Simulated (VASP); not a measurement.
# BaHI (P4/nmm) in VASP: notebook

The runs below take BaHI through single point, with r2SCAN.

Everything below comes from runs of VASP 6.6.1. Logs are shortened: lines on timing, memory, paths and dates and some standing lists are left out, and cuts for length are marked.

**1. The cell of the first run**

The structure is tetragonal, space group P4/nmm (No. 129). Conventional cell: a = 4.710 Å, b = 4.710 Å, c = 7.756 Å, α = 90.00°, β = 90.00°, γ = 90.00°. Within 3.6 Å of Ba (site symmetry 4mm) lie 4 H at 2.71 Å and 4 I at 3.58 Å. H (site symmetry -4m2) has 4 Ba at 2.71 Å and 4 H at 3.33 Å and 4 I at 3.54 Å within 3.6 Å. Within 4.8 Å of I (site symmetry 4mm) lie 4 H at 3.54 Å and 6 Ba at 3.58 to 3.98 Å and 8 I at 4.15 to 4.71 Å.

**2. Single point, r2SCAN**

POSCAR

```
BaHI
1.0
    4.7101716400      0.0000000000      0.0000000000
    0.0000000000      4.7101716400      0.0000000000
    0.0000000000      0.0000000000      7.7558842500
Ba H I
2 2 2
Direct
    0.0000000000      0.5000000000      0.1723591199
    0.5000000000      0.0000000000      0.8276408801
    0.0000000000      0.0000000000      0.0000000000
    0.5000000000      0.5000000000      0.0000000000
    0.0000000000      0.5000000000      0.6597706282
    0.5000000000      0.0000000000      0.3402293718
```

INCAR.step1

```
PREC = Accurate
ENCUT = 520
ISMEAR = -1
SIGMA = 0.02
LREAL = F
LASPH = T
NELM = 100
NBANDS = 27
GGA = PE
ALGO = Normal
EDIFF = 1E-4
LWAVE = T
LCHARG = F
```

INCAR.step2

```
PREC = Accurate
ENCUT = 520
EDIFF = 1E-7
ISMEAR = -1
SIGMA = 0.02
LREAL = F
LASPH = T
NELM = 100
ALGO = Normal
ISIF = 2
LWAVE = F
LCHARG = F
METAGGA = R2SCAN
LMIXTAU = T
NBANDS = 27
ISTART = 1
```

KPOINTS

```
Automatic mesh
0
Gamma
  6 6 4
```

Potentials or basis: VASP PAW PBE potentials, release 64 (Ba_sv, H, I).

Run with:

```
cat potpaw_PBE.64/Ba_sv/POTCAR potpaw_PBE.64/H/POTCAR potpaw_PBE.64/I/POTCAR > POTCAR
cp INCAR.step1 INCAR
mpirun -np 1 vasp_std > vasp.out
cp INCAR.step2 INCAR
mpirun -np 1 vasp_std > vasp.out
```

OUTCAR:

```text
PREC = Accurate
   ENCUT = 520
   EDIFF = 1E-7
   ISMEAR = -1
   LREAL = F
   LASPH = T
   NELM = 100
   ISIF = 2
   METAGGA = R2SCAN
   ISTART = 1

 ion  position               nearest neighbor table
   1  0.000  0.500  0.172-   3 2.71   4 2.71   3 2.71   4 2.71   6 3.58   6 3.58   6 3.58   6 3.58
                             5 3.78   5 3.98   2 4.27   2 4.27   2 4.27   2 4.27
   2  0.500  0.000  0.828-   3 2.71   4 2.71   4 2.71   3 2.71   5 3.58   5 3.58   5 3.58   5 3.58
                             6 3.78   6 3.98   1 4.27   1 4.27   1 4.27   1 4.27
   3  0.000  0.000  0.000-   1 2.71   2 2.71   1 2.71   2 2.71
   4  0.500  0.500  0.000-   1 2.71   2 2.71   2 2.71   1 2.71
   5  0.000  0.500  0.660-   2 3.58   2 3.58   2 3.58   2 3.58   1 3.78   1 3.98
   6  0.500  0.000  0.340-   1 3.58   1 3.58   1 3.58   1 3.58   2 3.78   2 3.98

  LATTYP: Found a simple tetragonal cell.
 ALAT       =     4.7101716400
 C/A-ratio  =     1.6466245485

  Lattice vectors:

 A1 = (   4.7101716400,   0.0000000000,   0.0000000000)
 A2 = (   0.0000000000,   4.7101716400,   0.0000000000)
 A3 = (   0.0000000000,   0.0000000000,   7.7558842500)

Analysis of symmetry for initial positions (statically):
=====================================================================
 Subroutine PRICEL returns:
 Original cell was already a primitive cell.

 Routine SETGRP: Setting up the symmetry group for a
 simple tetragonal supercell.

 Subroutine GETGRP returns: Found 16 space group operations
 (whereof  8 operations were pure point group operations)
 out of a pool of 16 trial point group operations.

The static configuration has the point symmetry D_2d.
 The point group associated with its full space group is D_4h.

Analysis of symmetry for dynamics (positions and initial velocities):
=====================================================================
 Subroutine PRICEL returns:
 Original cell was already a primitive cell.

 Routine SETGRP: Setting up the symmetry group for a
 simple tetragonal supercell.

 Subroutine GETGRP returns: Found 16 space group operations
 (whereof  8 operations were pure point group operations)
 out of a pool of 16 trial point group operations.

The dynamic configuration has the point symmetry D_2d.
 The point group associated with its full space group is D_4h.

 Subroutine INISYM returns: Found 16 space group operations
 (whereof  8 operations are pure point group operations),
 and found     1 'primitive' translations

[... 104 lines left out ...]
   EDIFFG = 0.1E-05   stopping-criterion for IOM
   NSW    =      0    number of steps for IOM
   IBRION =     -1    ionic relax: 0-MD 1-quasi-New 2-CG
   NFREE  =      0    steps in history (QN), initial steepest desc. (CG)
   ISIF   =      2    stress and relaxation
   ISYM   =      2    0-nonsym 1-usesym 2-fastsym
   POTIM  = 0.5000    time-step for ionic-motion
   TEBEG  =    0.0;   TEEND  =   0.0 temperature during run
   PSTRESS=    0.0 pullay stress
   NELECT =      36.0000    total number of electrons
   NUPDOWN=      -1.0000    fix difference up-down
   EMIN   =  10.00;   EMAX   =-10.00  energy-range for DOS
   EFERMI =   0.00;   METHOD = LEGACY
   ISMEAR =    -1;   SIGMA  =   0.02  broadening in eV -4-tet -1-fermi 0-gaus
   EFERMI_NEDOS =   21; number of points for ismear=-14 and -15
   IALGO  =     38    algorithm
   IMIX   =      4    mixing-type and parameters
     AMIX     =   0.40;   BMIX     =  1.00
     AMIX_MAG =   1.60;   BMIX_MAG =  1.00
  volume/ion in A,a.u.               =      28.68       193.53
  Fermi-wavevector in a.u.,A,eV,Ry     =   0.971868  1.836565 12.851083  0.944528
  Thomas-Fermi vector in A             =   2.102120
   LORBIT       =      0    0 simple, 1 ext, 2 COOP (PROOUT), +10 PAW based schemes
   METAGGA = R2SCAN    functional components
   LHFCALC =     F    Hartree Fock is set to
   AEXX    =    0.0000 exact exchange contribution
   IVDW    =     0    specifies the selected vdW correction
   LEPSILON=     F    determine dielectric tensor
   LRPA    =     F    only Hartree local field effects (RPA)
 non-spin polarized calculation
  energy-cutoff  :      520.00
  volume of cell :      172.07
 maximum number of plane-waves:      4684
 NGX is ok and might be reduce to    36
   NGX = 17   NGY = 17   NGZ = 29

 number of electron      35.9999999 magnetization

 Free energy of the ion-electron system (eV)
  ---------------------------------------------------
  ext. energy  EPLUGINS =         0.00000000
  ---------------------------------------------------
  free energy    TOTEN  =      -117.41227988 eV

  energy without entropy =     -117.41227988  energy(sigma->0) =     -117.41227988

 E-fermi :   2.4602     XC(G=0):  -8.9207

 val. band max:        1.9671629985   @ k =   0.0000   0.0000   0.5000
 cond. band min:       5.0956924326   @ k =   0.0000   0.0000   0.5000
 fundamental gap:      3.1285294340
 Fermi energy:         2.4602111788

 k-point     1 :       0.0000    0.0000    0.0000
  band No.  band energies     occupation
      1     -25.4643      2.00000
      2     -25.4108      2.00000
      3     -10.8123      2.00000
      4     -10.4102      2.00000
      5     -10.2476      2.00000
      6     -10.2476      2.00000
[... 709 lines left out ...]
     26       7.8604      0.00000
     27       8.4389      0.00000

 [... further k-points ...]

------------------------ aborting loop because EDIFF is reached ----------------------------------------

  FORCE on cell =-STRESS in cart. coord.  units (eV):
  Direction    XX          YY          ZZ          XY          YZ          ZX
  --------------------------------------------------------------------------------------
  -------------------------------------------------------------------------------------
  Total        1.0986248      1.0986248      0.9038703      0.0000000      0.0000000      0.0000000
  in kB       10.2295190     10.2295190      8.4161203      0.0000000      0.0000000      0.0000000
  external PRESSURE =       9.6250528 kB  Pullay stress =       0.0000000 kB

 VOLUME and BASIS-vectors are now :
 -----------------------------------------------------------------------------
  energy-cutoff  :      520.00
  volume of cell :      172.07
      direct lattice vectors                 reciprocal lattice vectors
     4.710171640  0.000000000  0.000000000     0.212306488  0.000000000  0.000000000
     0.000000000  4.710171640  0.000000000     0.000000000  0.212306488  0.000000000
     0.000000000  0.000000000  7.755884250     0.000000000  0.000000000  0.128934364

 POSITION                                       TOTAL-FORCE (eV/Angst)
 -----------------------------------------------------------------------------------
      0.00000      2.35509      1.33680        -0.000000     -0.000000      0.030255
      2.35509      0.00000      6.41909        -0.000000      0.000000     -0.030255
      0.00000      0.00000      0.00000        -0.000000     -0.000000      0.000000
      2.35509      2.35509      0.00000         0.000000      0.000000      0.000000
      0.00000      2.35509      5.11710        -0.000000      0.000000     -0.040105
      2.35509      0.00000      2.63878         0.000000      0.000000      0.040105
 -----------------------------------------------------------------------------------
    total drift:                               -0.000000     -0.000000      0.000000

  FREE ENERGIE OF THE ION-ELECTRON SYSTEM (eV)
  ---------------------------------------------------
  free  energy   TOTEN  =      -117.4122798780 eV

  energy  without entropy=     -117.4122798780  energy(sigma->0) =     -117.41227988
```

OSZICAR.step1:

```text
N       E                     dE             d eps       ncg     rms          rms(c)
DAV:   1     0.221291227196E+03    0.22129E+03   -0.14403E+04  1620   0.111E+03
DAV:   2    -0.640439813487E+01   -0.22770E+03   -0.22096E+03  2228   0.208E+02
DAV:   3    -0.218589088001E+02   -0.15455E+02   -0.15394E+02  2124   0.585E+01
DAV:   4    -0.223078681689E+02   -0.44896E+00   -0.44852E+00  2549   0.892E+00
DAV:   5    -0.223143273172E+02   -0.64591E-02   -0.64583E-02  2129   0.999E-01    0.731E+00
DAV:   6    -0.211462285302E+02    0.11681E+01   -0.12376E+00  1841   0.468E+00    0.400E+00
DAV:   7    -0.208601649165E+02    0.28606E+00   -0.17103E+00  1950   0.561E+00    0.129E+00
DAV:   8    -0.208894299823E+02   -0.29265E-01   -0.25275E-01  1918   0.199E+00    0.707E-01
DAV:   9    -0.208918874689E+02   -0.24575E-02   -0.94474E-03  2216   0.427E-01    0.465E-01
DAV:  10    -0.208944611572E+02   -0.25737E-02   -0.64453E-03  2046   0.446E-01    0.881E-02
DAV:  11    -0.208946151721E+02   -0.15401E-03   -0.36483E-04  1903   0.977E-02    0.327E-02
DAV:  12    -0.208946691925E+02   -0.54020E-04   -0.13819E-04  1542   0.569E-02
   1 F= -.20894669E+02 E0= -.20894669E+02  d E =-.959798E-11
```

Wall time 6.9 min (1 thread of AMD EPYC 7R13 (Zen 3), shared host); peak memory 0.35 GiB.

Results:

| Quantity | Value |
| --- | --- |
| Free energy | -117.4123 eV |
| Pressure | 1.0 GPa |
| Largest force | 0.040 eV/Å |
| Band gap on the k mesh | 3.13 eV |

Forces on the atoms (eV/Å):
```
Ba   0.000  0.000  0.030
Ba   0.000  0.000 -0.030
H    0.000  0.000  0.000
H    0.000  0.000  0.000
I    0.000  0.000 -0.040
I    0.000  0.000  0.040
```

Stress tensor (GPa, compression positive):
```
1.02 0.00 0.00
0.00 1.02 0.00
0.00 0.00 0.84
```

Levels at points of the mesh, in eV from the valence-band top:
| k point | band 14 | band 15 | band 16 | band 17 | band 18 | band 19 | band 20 | band 21 | band 22 | band 23 |
| --- | --- | --- | --- | --- | --- | --- | --- | --- | --- | --- |
| (0.00, 0.00, 0.00) | -1.54 | -1.47 | -1.11 | -1.11 | -0.92 | 3.55 | 3.93 | 4.39 | 4.39 | 4.84 |
| (0.50, 0.00, 0.00) | -1.96 | -1.75 | -1.75 | -0.49 | -0.49 | 4.16 | 4.16 | 4.22 | 4.22 | 4.78 |
| (0.50, 0.50, 0.00) | -1.92 | -1.59 | -1.59 | -1.08 | -1.08 | 3.90 | 3.90 | 6.38 | 6.38 | 6.93 |
| (0.00, 0.00, 0.50) | -1.94 | -1.46 | -1.05 | -1.05 | 0.00 | 3.13 | 4.45 | 4.45 | 4.62 | 5.05 |
| (0.50, 0.00, 0.50) | -1.77 | -1.60 | -1.60 | -0.82 | -0.82 | 4.60 | 4.60 | 4.84 | 4.84 | 5.82 |
| (0.50, 0.50, 0.50) | -2.21 | -1.56 | -1.56 | -1.02 | -1.02 | 5.25 | 5.25 | 6.61 | 6.61 | 6.63 |

Caveat: the PAW data sets were made with another functional, which shifts forces and pressure a little; spin-orbit coupling is left out, which moves the levels of the heavy elements. r2SCAN opens gaps a little over a GGA but as a rule still falls short of measured ones.

**3. Single point, r2SCAN**

This run uses another cell than the first one, of 29.26 Å³/atom.

POSCAR

```
BaHI
1.0
    4.7419980851      0.0000000000      0.0000000000
    0.0000000000      4.7419980851      0.0000000000
    0.0000000000      0.0000000000      7.8082904612
Ba H I
2 2 2
Direct
    0.0000000000      0.5000000000      0.1718675983
    0.5000000000      0.0000000000      0.8281324017
    0.0000000000      0.0000000000      0.0000000000
    0.5000000000      0.5000000000      0.0000000000
    0.0000000000      0.5000000000      0.6606282060
    0.5000000000      0.0000000000      0.3393717940
```

INCAR.step1

```
PREC = Accurate
ENCUT = 520
ISMEAR = -1
SIGMA = 0.02
LREAL = False
LASPH = True
NELM = 100
NBANDS = 27
GGA = PE
ALGO = Normal
EDIFF = 1E-4
LWAVE = True
LCHARG = False
```

INCAR.step2

```
PREC = Accurate
ENCUT = 520
EDIFF = 1E-6
ISMEAR = -1
SIGMA = 0.02
LREAL = False
LASPH = True
NELM = 100
ALGO = Normal
ISIF = 2
LWAVE = False
LCHARG = False
METAGGA = R2SCAN
LMIXTAU = True
NBANDS = 27
ISTART = 1
```

KPOINTS

```
regular mesh
0
Gamma
  6 6 4
```

Potentials or basis: VASP PAW PBE potentials, release 64 (Ba_sv, H, I).

Run with:

```
cat potpaw_PBE.64/Ba_sv/POTCAR potpaw_PBE.64/H/POTCAR potpaw_PBE.64/I/POTCAR > POTCAR
cp INCAR.step1 INCAR
mpirun -np 1 vasp_std > vasp.out
cp INCAR.step2 INCAR
mpirun -np 1 vasp_std > vasp.out
```

Wall time 6.9 min (1 thread of AMD EPYC 7R13 (Zen 3), shared host); peak memory 0.35 GiB.

Results (log left out):

```
Free energy            : -117.4266 eV
Pressure               : 0.3 GPa
Largest force          : 0.035 eV/Å
Band gap on the k mesh : 3.19 eV
```

Forces on the atoms (eV/Å):
```
Ba   0.000  0.000  0.030
Ba   0.000  0.000 -0.030
H    0.000  0.000  0.000
H    0.000  0.000  0.000
I    0.000  0.000 -0.035
I    0.000  0.000  0.035
```

Levels at points of the mesh, in eV from the valence-band top:
| k point | band 15 | band 16 | band 17 | band 18 | band 19 | band 20 | band 21 | band 22 |
| --- | --- | --- | --- | --- | --- | --- | --- | --- |
| (0.00, 0.00, 0.00) | -1.41 | -1.09 | -1.09 | -0.90 | 3.59 | 3.96 | 4.39 | 4.39 |
| (0.50, 0.00, 0.00) | -1.70 | -1.70 | -0.46 | -0.46 | 4.18 | 4.18 | 4.23 | 4.23 |
| (0.50, 0.50, 0.00) | -1.56 | -1.56 | -1.05 | -1.05 | 3.90 | 3.90 | 6.33 | 6.33 |
| (0.00, 0.00, 0.50) | -1.40 | -1.03 | -1.03 | 0.00 | 3.19 | 4.45 | 4.45 | 4.57 |
| (0.50, 0.00, 0.50) | -1.55 | -1.55 | -0.79 | -0.79 | 4.61 | 4.61 | 4.82 | 4.82 |
| (0.50, 0.50, 0.50) | -1.54 | -1.54 | -0.98 | -0.98 | 5.20 | 5.20 | 6.53 | 6.53 |

Caveat: the PAW data sets were made with another functional, which shifts forces and pressure a little; spin-orbit coupling is left out, which moves the levels of the heavy elements. r2SCAN opens gaps a little over a GGA but as a rule still falls short of measured ones.

**4. Single point, r2SCAN**

This run uses another cell than the first one, of 29.26 Å³/atom.

POSCAR

```
BaHI
1.0
    4.7419980900      0.0000000000      0.0000000000
    0.0000000000      4.7419980900      0.0000000000
    0.0000000000      0.0000000000      7.8082904600
Ba H I
2 2 2
Direct
    0.0000000000      0.5000000000      0.1718676000
    0.5000000000      0.0000000000      0.8281324000
    0.0000000000      0.0000000000      0.0000000000
    0.5000000000      0.5000000000      0.0000000000
    0.0000000000      0.5000000000      0.6606282100
    0.5000000000      0.0000000000      0.3393717900
```

Changes to INCAR.step1 since step 3:

```diff
@@ -6,3 +6,3 @@
 LASPH = True
-NELM = 100
+NELM = 80
 NBANDS = 27
```

Changes to INCAR.step2 since step 3:

```diff
@@ -7,3 +7,3 @@
 LASPH = True
-NELM = 100
+NELM = 80
 ALGO = Normal
```

KPOINTS

```
Automatic mesh
0
Gamma
  6 6 4
```

Run with:

```
cat potpaw_PBE.64/Ba_sv/POTCAR potpaw_PBE.64/H/POTCAR potpaw_PBE.64/I/POTCAR > POTCAR
cp INCAR.step1 INCAR
mpirun -np 1 vasp_std > vasp.out
cp INCAR.step2 INCAR
mpirun -np 1 vasp_std > vasp.out
```

It took 6.5 min on 1 thread of AMD EPYC 7R13 (Zen 3), shared host; peak memory 0.35 GiB.

The run converged. Its results:

```
Free energy            : -117.4266 eV
Pressure               : 0.3 GPa
Largest force          : 0.035 eV/Å
Band gap on the k mesh : 3.19 eV
```

Forces on the atoms (eV/Å):
```
Ba   0.000  0.000  0.030
Ba   0.000  0.000 -0.030
H    0.000  0.000  0.000
H    0.000  0.000  0.000
I    0.000  0.000 -0.035
I    0.000  0.000  0.035
```

Levels at points of the mesh, in eV from the valence-band top:
```
           k point  band 14  band 15  band 16  band 17  band 18  band 19  band 20  band 21  band 22  band 23
(0.00, 0.00, 0.00)    -1.51    -1.41    -1.09    -1.09    -0.90     3.59     3.96     4.39     4.39     4.90
(0.50, 0.00, 0.00)    -1.92    -1.70    -1.70    -0.46    -0.46     4.18     4.18     4.23     4.23     4.78
(0.50, 0.50, 0.00)    -1.86    -1.56    -1.56    -1.05    -1.05     3.90     3.90     6.33     6.33     6.87
(0.00, 0.00, 0.50)    -1.88    -1.40    -1.03    -1.03     0.00     3.19     4.45     4.45     4.57     5.04
(0.50, 0.00, 0.50)    -1.71    -1.55    -1.55    -0.79    -0.79     4.61     4.61     4.82     4.82     5.78
(0.50, 0.50, 0.50)    -2.13    -1.54    -1.54    -0.98    -0.98     5.20     5.20     6.53     6.53     6.63
```

Caveat: the PAW data sets were made with another functional, which shifts forces and pressure a little; spin-orbit coupling is left out, which moves the levels of the heavy elements. r2SCAN opens gaps a little over a GGA but as a rule still falls short of measured ones.
